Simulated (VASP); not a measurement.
# Na4Li12B in VASP: a series of runs, part 2 of 3

VASP 6.6.1.

## 4. Single point, PBE

The input, INCAR:

```
SYSTEM = Na4Li12B
ALGO = Normal
EDIFF = 1E-6
ENCUT = 520
GGA = PE
ISIF = 2
ISMEAR = -1
LASPH = .True.
LCHARG = .False.
LREAL = Auto
LWAVE = .False.
NBANDS = 48
NELM = 80
PREC = Accurate
SIGMA = 0.05
```

The input, KPOINTS:

```
k-points
0
Gamma
  2 1 1
  0 0 0
```

The input, POSCAR:

```
Na4Li12B
1.0
    6.5501640000      0.0000000000      0.0000000000
   -3.2750820000      9.8563510000      0.0000000000
    0.0000000000      0.0000000000     17.4057370000
Na Li B
4 12 1
Direct
    0.0000000000      0.0000000000      0.0574523216
    0.2899305532      0.6276156358      0.1391495229
    0.9769996022      0.0892825347      0.3556183803
    0.6622154621      0.5831975748      0.3650060897
    0.6472188356      0.8818983821      0.2648264765
    0.1195648626      0.7230870735      0.2691928529
    0.5000027480      0.0000000000      0.0574523216
    0.3887976448      0.2776078084      0.1018170044
    0.8888003928      0.2776078084      0.1018170044
    0.7840282680      0.6448735440      0.1126640027
    0.0663572905      0.8566659203      0.4316105661
    0.4617903014      0.8388804335      0.4317254707
    0.3978572787      0.0677938519      0.2500957012
    0.9969468745      0.4534132358      0.2399955831
    0.4356076476      0.4177915336      0.2848198844
    0.1160606361      0.5321137610      0.4183678060
    0.2939218673      0.5976755495      0.2910649517
```

Potentials or basis: VASP PAW PBE potentials, release 64 (Na_pv, Li_sv, B).

Run with:

```
$ cat potpaw_PBE.64/Na_pv/POTCAR potpaw_PBE.64/Li_sv/POTCAR potpaw_PBE.64/B/POTCAR > POTCAR
$ mpirun -np 1 vasp_std > vasp.out
```

OUTCAR:

```text
SYSTEM = Na4Li12B
   EDIFF = 1E-6
   ENCUT = 520
   GGA = PE
   ISIF = 2
   ISMEAR = -1
   LASPH = .True.
   LREAL = Auto
   NELM = 80
   PREC = Accurate

 ion  position               nearest neighbor table
   1  0.000  0.000  0.057-
   2  0.290  0.628  0.139-
   3  0.977  0.089  0.356-
   4  0.662  0.583  0.365-  15 2.34
   5  0.647  0.882  0.265-
   6  0.120  0.723  0.269-  17 2.02
   7  0.500  0.000  0.057-
   8  0.389  0.278  0.102-
   9  0.889  0.278  0.102-
  10  0.784  0.645  0.113-
  11  0.066  0.857  0.432-
  12  0.462  0.839  0.432-
  13  0.398  0.068  0.250-
  14  0.997  0.453  0.240-  17 2.23
  15  0.436  0.418  0.285-  17 2.34   4 2.34
  16  0.116  0.532  0.418-
  17  0.294  0.598  0.291-   6 2.02  14 2.23  15 2.34

  LATTYP: Found a base centered orthorhombic cell.
 ALAT       =     6.5501640000
 B/A-ratio  =     3.0094974721
 C/A-ratio  =     2.6572978936

  Lattice vectors:

 A1 = (   3.2750820000,  -9.8563510000,   0.0000000000)
 A2 = (   3.2750820000,   9.8563510000,   0.0000000000)
 A3 = (   0.0000000000,   0.0000000000,  17.4057370000)

Analysis of symmetry for initial positions (statically):
=====================================================================
 Subroutine PRICEL returns:
 Original cell was already a primitive cell.

 Routine SETGRP: Setting up the symmetry group for a
 base centered orthorhombic supercell.

 Subroutine GETGRP returns: Found  1 space group operations
 (whereof  1 operations were pure point group operations)
 out of a pool of  8 trial point group operations.

The static configuration has the point symmetry C_1 .

Analysis of symmetry for dynamics (positions and initial velocities):
=====================================================================
 Subroutine PRICEL returns:
 Original cell was already a primitive cell.

 Routine SETGRP: Setting up the symmetry group for a
 base centered orthorhombic supercell.

 Subroutine GETGRP returns: Found  1 space group operations
 (whereof  1 operations were pure point group operations)
 out of a pool of  8 trial point group operations.

The dynamic configuration has the point symmetry C_1 .

 Subroutine INISYM returns: Found  1 space group operations
 (whereof  1 operations are pure point group operations),
 and found     1 'primitive' translations

----------------------------------------------------------------------------------------

                                     Primitive cell

  volume of cell :    1123.7268

  direct lattice vectors                    reciprocal lattice vectors
     6.550164000  0.000000000  0.000000000     0.152667933  0.050728713  0.000000000
    -3.275082000  9.856351000  0.000000000     0.000000000  0.101457426  0.000000000
     0.000000000  0.000000000 17.405737000     0.000000000  0.000000000  0.057452322

  length of vectors
     6.550164000 10.386232096 17.405737000     0.160875418  0.101457426  0.057452322

[... 86 lines left out ...]

 Following reciprocal coordinates:
            Coordinates               Weight
  0.000000  0.000000  0.000000      1.000000
  0.500000  0.000000  0.000000      1.000000
   k-points           NKPTS =      2   k-points in BZ     NKDIM =      2   number of bands    NBANDS=     48
   number of dos      NEDOS =    301   number of ions     NIONS =     17
   total plane-waves  NPLWV = 560000
   dimension x,y,z NGX =    50 NGY =   80 NGZ =  140
   dimension x,y,z NGXF=   100 NGYF=  160 NGZF=  280
   ions per type =               4  12   1
   NGX,Y,Z   is equivalent  to a cutoff of  12.69, 12.81, 13.37 a.u.
   NGXF,Y,Z  is equivalent  to a cutoff of  25.38, 25.61, 26.74 a.u.
 SYSTEM =  Na4Li12B
   PREC   = accura    normal or accurate (medium, high low for compatibility)
   ISTART =      0    job   : 0-new  1-cont  2-samecut
   ICHARG =      2    charge: 1-file 2-atom 10-const
   ISPIN  =      1    spin polarized calculation?
   LNONCOLLINEAR =      F non collinear calculations
   LSORBIT =      F    spin-orbit coupling
   LASPH  =      T    aspherical Exc in radial PAW
   ENCUT  =  520.0 eV  38.22 Ry    6.18 a.u.  12.18 19.31 32.36*2*pi/ulx,y,z
   NELM   =     80;   NELMIN=  2; NELMDL= -5     # of ELM steps
   EDIFF  = 0.1E-05   stopping-criterion for ELM
   LREAL  =      T    real-space projection
   EDIFFG = 0.1E-04   stopping-criterion for IOM
   NSW    =      0    number of steps for IOM
   IBRION =     -1    ionic relax: 0-MD 1-quasi-New 2-CG
   NFREE  =      0    steps in history (QN), initial steepest desc. (CG)
   ISIF   =      2    stress and relaxation
   ISYM   =      2    0-nonsym 1-usesym 2-fastsym
   POTIM  = 0.5000    time-step for ionic-motion
   TEBEG  =    0.0;   TEEND  =   0.0 temperature during run
   PSTRESS=    0.0 pullay stress
   NELECT =      67.0000    total number of electrons
   NUPDOWN=      -1.0000    fix difference up-down
   EMIN   =  10.00;   EMAX   =-10.00  energy-range for DOS
   EFERMI =   0.00;   METHOD = LEGACY
   ISMEAR =    -1;   SIGMA  =   0.05  broadening in eV -4-tet -1-fermi 0-gaus
   EFERMI_NEDOS =   21; number of points for ismear=-14 and -15
   IALGO  =     38    algorithm
   IMIX   =      4    mixing-type and parameters
     AMIX     =   0.40;   BMIX     =  1.00
     AMIX_MAG =   1.60;   BMIX_MAG =  1.00
  volume/ion in A,a.u.               =      66.10       446.08
  Fermi-wavevector in a.u.,A,eV,Ry     =   0.639557  1.208588  5.565241  0.409034
  Thomas-Fermi vector in A             =   1.705272
   LORBIT       =      0    0 simple, 1 ext, 2 COOP (PROOUT), +10 PAW based schemes
   GGA     = PE    functional components
   LHFCALC =     F    Hartree Fock is set to
   AEXX    =    0.0000 exact exchange contribution
   IVDW    =     0    specifies the selected vdW correction
   LEPSILON=     F    determine dielectric tensor
   LRPA    =     F    only Hartree local field effects (RPA)
 non-spin polarized calculation
  energy-cutoff  :      520.00
  volume of cell :     1123.73
 maximum number of plane-waves:     30286
 NGX is ok and might be reduce to    50
   NGX = 25   NGY = 39   NGZ = 65

 number of electron      66.9999997 magnetization

 Free energy of the ion-electron system (eV)
  ---------------------------------------------------
  ext. energy  EPLUGINS =         0.00000000
  ---------------------------------------------------
  free energy    TOTEN  =       -27.12162960 eV

  energy without entropy =      -27.10351573  energy(sigma->0) =      -27.11257267

 E-fermi :  -1.5461     XC(G=0):  -3.7122

 val. band max:       -1.7500072518   @ k =   0.0000   0.0000   0.0000
 cond. band min:      -1.3414798449   @ k =   0.5000   0.0000   0.0000
 fundamental gap:      0.4085274069
 Fermi energy:        -1.5460535597

 k-point     1 :       0.0000    0.0000    0.0000
  band No.  band energies     occupation
      1     -49.4765      2.00000
      2     -49.4140      2.00000
      3     -49.3234      2.00000
      4     -49.3189      2.00000
      5     -49.2664      2.00000
      6     -49.1388      2.00000
[... 37 lines left out ...]
     44       0.4126      0.00000
     45       0.5944      0.00000

 k-point     2 :       0.5000    0.0000    0.0000
  band No.  band energies     occupation
      1     -49.4766      2.00000
      2     -49.4140      2.00000
      3     -49.3234      2.00000
      4     -49.3189      2.00000
      5     -49.2664      2.00000
      6     -49.1388      2.00000
[... 37 lines left out ...]
     44       0.2571      0.00000
     45       0.3887      0.00000
 [bands above 45 left out]

------------------------ aborting loop because EDIFF is reached ----------------------------------------

  FORCE on cell =-STRESS in cart. coord.  units (eV):
  Direction    XX          YY          ZZ          XY          YZ          ZX
  --------------------------------------------------------------------------------------
  -------------------------------------------------------------------------------------
  Total       -2.6373630     -3.0865023     -5.0903016     -1.5886544      1.9807858      0.9353077
  in kB       -3.7602761     -4.4006460     -7.2576053     -2.2650576      2.8241474      1.3335348
  external PRESSURE =      -5.1395091 kB  Pullay stress =       0.0000000 kB

 VOLUME and BASIS-vectors are now :
 -----------------------------------------------------------------------------
  energy-cutoff  :      520.00
  volume of cell :     1123.73
      direct lattice vectors                 reciprocal lattice vectors
     6.550164000  0.000000000  0.000000000     0.152667933  0.050728713  0.000000000
    -3.275082000  9.856351000  0.000000000     0.000000000  0.101457426  0.000000000
     0.000000000  0.000000000 17.405737000     0.000000000  0.000000000  0.057452322

 POSITION                                       TOTAL-FORCE (eV/Angst)
 -----------------------------------------------------------------------------------
      0.00000      0.00000      1.00000        -0.003738     -0.199403      0.158283
     -0.15640      6.18600      2.42200         0.277231      0.123078     -0.333937
      6.10710      0.88000      6.18980        -0.114578      0.468264      0.011331
      2.42760      5.74820      6.35320         0.234550      0.769956      0.425069
      1.35110      8.69230      4.60950        -0.027698     -0.750956     -0.200624
     -1.58500      7.12700      4.68550        -0.834621      0.796726      0.129159
[... 9 lines left out ...]
     -0.98250      5.24470      7.28200         0.284248      0.160372     -0.627190
     -0.03220      5.89090      5.06620         0.780749     -0.394975      0.850301
 -----------------------------------------------------------------------------------
    total drift:                                0.001268      0.001769     -0.009898

  FREE ENERGIE OF THE ION-ELECTRON SYSTEM (eV)
  ---------------------------------------------------
  free  energy   TOTEN  =       -27.1216295974 eV

  energy  without entropy=      -27.1035157331  energy(sigma->0) =      -27.11257267
```

It took 4.8 min on 1 thread of Intel Xeon Platinum 8488C (Sapphire Rapids), shared host; peak memory 1 GiB.

What came out:

- Free energy: -27.1216 eV
- Largest force: 1.220 eV/Å
- Band gap on the k mesh: zero (an odd number of electrons rules out a gap without spin polarisation)

Forces in eV/Å, atoms in the order of the input:
```
Na  -0.004 -0.199  0.158
Na   0.277  0.123 -0.334
Na  -0.115  0.468  0.011
Na   0.235  0.770  0.425
Li  -0.028 -0.751 -0.201
Li  -0.835  0.797  0.129
Li   0.019 -0.090  0.252
Li   0.100  0.182  0.204
Li  -0.153  0.003  0.098
Li   0.048 -0.093  0.262
Li  -0.304 -0.177 -0.103
Li   0.419 -0.112 -0.452
Li  -0.039  0.123 -0.099
Li  -0.247 -0.308  0.312
Li  -0.439 -0.502 -0.886
Li   0.284  0.160 -0.627
B    0.781 -0.395  0.850
```

Caveat: the k points lie up to 0.64 Å⁻¹ apart, too coarse for converged energies and pressures of a metal; the cutoff is under 1.25 times the usual one of these potentials, so pressure, stress and relaxed cells hold a basis-set (Pulay) error; the atoms stand as in a frame of molecular dynamics; there is no dipole correction, which matters where the two faces differ.

## 5. Single point, PBE

The input, INCAR:

```
SYSTEM = Na4Li12B
PREC = Accurate
ENCUT = 520
EDIFF = 1E-6
ISMEAR = -1
SIGMA = 0.05
LREAL = Auto
LASPH = .TRUE.
NELM = 100
ALGO = Normal
ISIF = 2
LWAVE = .FALSE.
LCHARG = .FALSE.
GGA = PE
NBANDS = 48
```

The input, KPOINTS:

```
Automatic mesh
0
G
  2 1 1
  0 0 0
```

The input, POSCAR:

```
Na4Li12B
1.0
    6.5501640000      0.0000000000      0.0000000000
   -3.2750820000      9.8563510000      0.0000000000
    0.0000000000      0.0000000000     17.4057370000
Na Li B
4 12 1
Direct
    0.0000000000      0.0000000000      0.0574523216
    0.3087362634      0.6423573998      0.1572929661
    1.1217594042      0.1599679232      0.3861083274
    0.5850187860      0.6073951709      0.4003794841
    0.6690438732      0.7155995155      0.2514688117
    0.0563394876      0.8712859353      0.3230946210
    0.5000027480      0.0000000000      0.0574523216
    0.3887976448      0.2776078084      0.1018170044
    0.8888003928      0.2776078084      0.1018170044
    0.8703202571      0.6262256691      0.1337145333
    0.1017003909      0.8435068922      0.4699485003
    0.5464195647      0.8868900874      0.3269898884
    0.6573721956      0.2029554345      0.2970342480
    0.8215789474      0.5391244691      0.2746623139
    0.2207791379      0.3755446615      0.2445170808
    0.1172096019      0.5971276794      0.4143461435
    0.2608381511      0.7202056826      0.2909040852
```

Potentials or basis: VASP PAW PBE potentials, release 64 (Na_pv, Li_sv, B).

Run with:

```
$ cat potpaw_PBE.64/Na_pv/POTCAR potpaw_PBE.64/Li_sv/POTCAR potpaw_PBE.64/B/POTCAR > POTCAR
$ mpirun -np 1 vasp_std > vasp.out
```

OUTCAR:

```text
SYSTEM = Na4Li12B
   PREC = Accurate
   ENCUT = 520
   EDIFF = 1E-6
   ISMEAR = -1
   LREAL = Auto
   LASPH = .TRUE.
   NELM = 100
   ISIF = 2
   GGA = PE

 ion  position               nearest neighbor table
   1  0.000  0.000  0.057-
   2  0.309  0.642  0.157-
   3  0.122  0.160  0.386-
   4  0.585  0.607  0.400-
   5  0.669  0.716  0.251-  14 2.38  12 2.54
   6  0.056  0.871  0.323-  11 2.60
   7  0.500  0.000  0.057-
   8  0.389  0.278  0.102-
   9  0.889  0.278  0.102-
  10  0.870  0.626  0.134-  14 2.60
  11  0.102  0.844  0.470-   6 2.60
  12  0.546  0.887  0.327-  17 2.20   5 2.54
  13  0.657  0.203  0.297-
  14  0.822  0.539  0.275-   5 2.38  10 2.60
  15  0.221  0.376  0.245-
  16  0.117  0.597  0.414-
  17  0.261  0.720  0.291-  12 2.20

  LATTYP: Found a base centered orthorhombic cell.
 ALAT       =     6.5501640000
 B/A-ratio  =     3.0094974721
 C/A-ratio  =     2.6572978936

  Lattice vectors:

 A1 = (   3.2750820000,  -9.8563510000,   0.0000000000)
 A2 = (   3.2750820000,   9.8563510000,   0.0000000000)
 A3 = (   0.0000000000,   0.0000000000,  17.4057370000)

Analysis of symmetry for initial positions (statically):
=====================================================================
 Subroutine PRICEL returns:
 Original cell was already a primitive cell.

 Routine SETGRP: Setting up the symmetry group for a
 base centered orthorhombic supercell.

 Subroutine GETGRP returns: Found  1 space group operations
 (whereof  1 operations were pure point group operations)
 out of a pool of  8 trial point group operations.

The static configuration has the point symmetry C_1 .

Analysis of symmetry for dynamics (positions and initial velocities):
=====================================================================
[... 165 lines left out ...]
   LHFCALC =     F    Hartree Fock is set to
   AEXX    =    0.0000 exact exchange contribution
   IVDW    =     0    specifies the selected vdW correction
   LEPSILON=     F    determine dielectric tensor
   LRPA    =     F    only Hartree local field effects (RPA)
 non-spin polarized calculation
  energy-cutoff  :      520.00
  volume of cell :     1123.73
 maximum number of plane-waves:     30286
 NGX is ok and might be reduce to    50
   NGX = 25   NGY = 39   NGZ = 65

 number of electron      66.9999987 magnetization

 Free energy of the ion-electron system (eV)
  ---------------------------------------------------
  ext. energy  EPLUGINS =         0.00000000
  ---------------------------------------------------
  free energy    TOTEN  =       -26.50237220 eV

  energy without entropy =      -26.43757656  energy(sigma->0) =      -26.46997438

 E-fermi :  -1.5728     XC(G=0):  -3.7260

 val. band max:       -1.6421683438   @ k =   0.0000   0.0000   0.0000
 cond. band min:      -1.4722216644   @ k =   0.5000   0.0000   0.0000
 fundamental gap:      0.1699466794
 Fermi energy:        -1.5728025513

 k-point     1 :       0.0000    0.0000    0.0000
  band No.  band energies     occupation
      1     -49.8015      2.00000
      2     -49.3889      2.00000
      3     -49.3569      2.00000
      4     -49.2220      2.00000
      5     -49.1556      2.00000
      6     -49.1162      2.00000
[... 37 lines left out ...]
     44       0.2327      0.00000
     45       0.4922      0.00000

 k-point     2 :       0.5000    0.0000    0.0000
  band No.  band energies     occupation
      1     -49.8015      2.00000
      2     -49.3889      2.00000
      3     -49.3569      2.00000
      4     -49.2220      2.00000
      5     -49.1556      2.00000
      6     -49.1162      2.00000
[... 37 lines left out ...]
     44       0.1638      0.00000
     45       0.4979      0.00000
 [bands above 45 left out]

------------------------ aborting loop because EDIFF is reached ----------------------------------------

  FORCE on cell =-STRESS in cart. coord.  units (eV):
  Direction    XX          YY          ZZ          XY          YZ          ZX
  --------------------------------------------------------------------------------------
  -------------------------------------------------------------------------------------
  Total       -5.4271781     -3.9745280     -1.2458808     -2.3912480     -0.0359661     -0.2167627
  in kB       -7.7379141     -5.6667675     -1.7763409     -3.4093725     -0.0512795     -0.3090541
  external PRESSURE =      -5.0603408 kB  Pullay stress =       0.0000000 kB

 VOLUME and BASIS-vectors are now :
 -----------------------------------------------------------------------------
  energy-cutoff  :      520.00
  volume of cell :     1123.73
      direct lattice vectors                 reciprocal lattice vectors
     6.550164000  0.000000000  0.000000000     0.152667933  0.050728713  0.000000000
    -3.275082000  9.856351000  0.000000000     0.000000000  0.101457426  0.000000000
     0.000000000  0.000000000 17.405737000     0.000000000  0.000000000  0.057452322

 POSITION                                       TOTAL-FORCE (eV/Angst)
 -----------------------------------------------------------------------------------
      0.00000      0.00000      1.00000        -0.013614     -0.127454      0.181039
     -0.08150      6.33130      2.73780         0.188143     -0.050552     -0.510436
      0.27364      1.57670      6.72050        -0.058114      0.122644      0.064768
      1.84270      5.98670      6.96890        -0.145099     -0.030532      0.287993
      2.03870      7.05320      4.37700        -0.634651      0.425326     -0.222347
     -2.48450      8.58770      5.62370         0.230988     -0.369366     -0.567894
[... 9 lines left out ...]
     -1.18790      5.88550      7.21200        -0.041778     -0.103820     -0.668334
     -0.65020      7.09860      5.06340        -0.247519     -0.524416      0.712778
 -----------------------------------------------------------------------------------
    total drift:                               -0.002230      0.012900     -0.006025

  FREE ENERGIE OF THE ION-ELECTRON SYSTEM (eV)
  ---------------------------------------------------
  free  energy   TOTEN  =       -26.5023721999 eV

  energy  without entropy=      -26.4375765561  energy(sigma->0) =      -26.46997438
```

Run time: 4.3 min. Hardware: 1 thread of Intel Xeon Platinum 8488C (Sapphire Rapids), shared host; peak memory 1 GiB.

What came out:

```yaml
Free_energy: -26.5024 eV
Largest_force: 1.128 eV/Å
Band_gap_on_the_k_mesh: zero (an odd number of electrons rules out a gap without spin polarisation)
```

Forces on the atoms (eV/Å):
```
Na  -0.014 -0.127  0.181
Na   0.188 -0.051 -0.510
Na  -0.058  0.123  0.065
Na  -0.145 -0.031  0.288
Li  -0.635  0.425 -0.222
Li   0.231 -0.369 -0.568
Li   0.008  0.027  0.236
Li   0.183  0.125  0.055
Li  -0.120  0.142  0.146
Li  -0.161 -0.051 -0.373
Li   0.077  0.186  0.035
Li  -0.182  0.354  0.352
Li  -0.045  0.106 -0.114
Li   1.001 -0.495  0.161
Li  -0.040  0.266  0.224
Li  -0.042 -0.104 -0.668
B   -0.248 -0.524  0.713
```

Caveat: the k points lie up to 0.64 Å⁻¹ apart, too coarse for converged energies and pressures of a metal; the cutoff is under 1.25 times the usual one of these potentials, so pressure, stress and relaxed cells hold a basis-set (Pulay) error; the atoms stand as in a frame of molecular dynamics; there is no dipole correction, which matters where the two faces differ.

[end of part 2 of 3]

The gap in the log of VASP goes by the Fermi energy; the results here count the filled bands.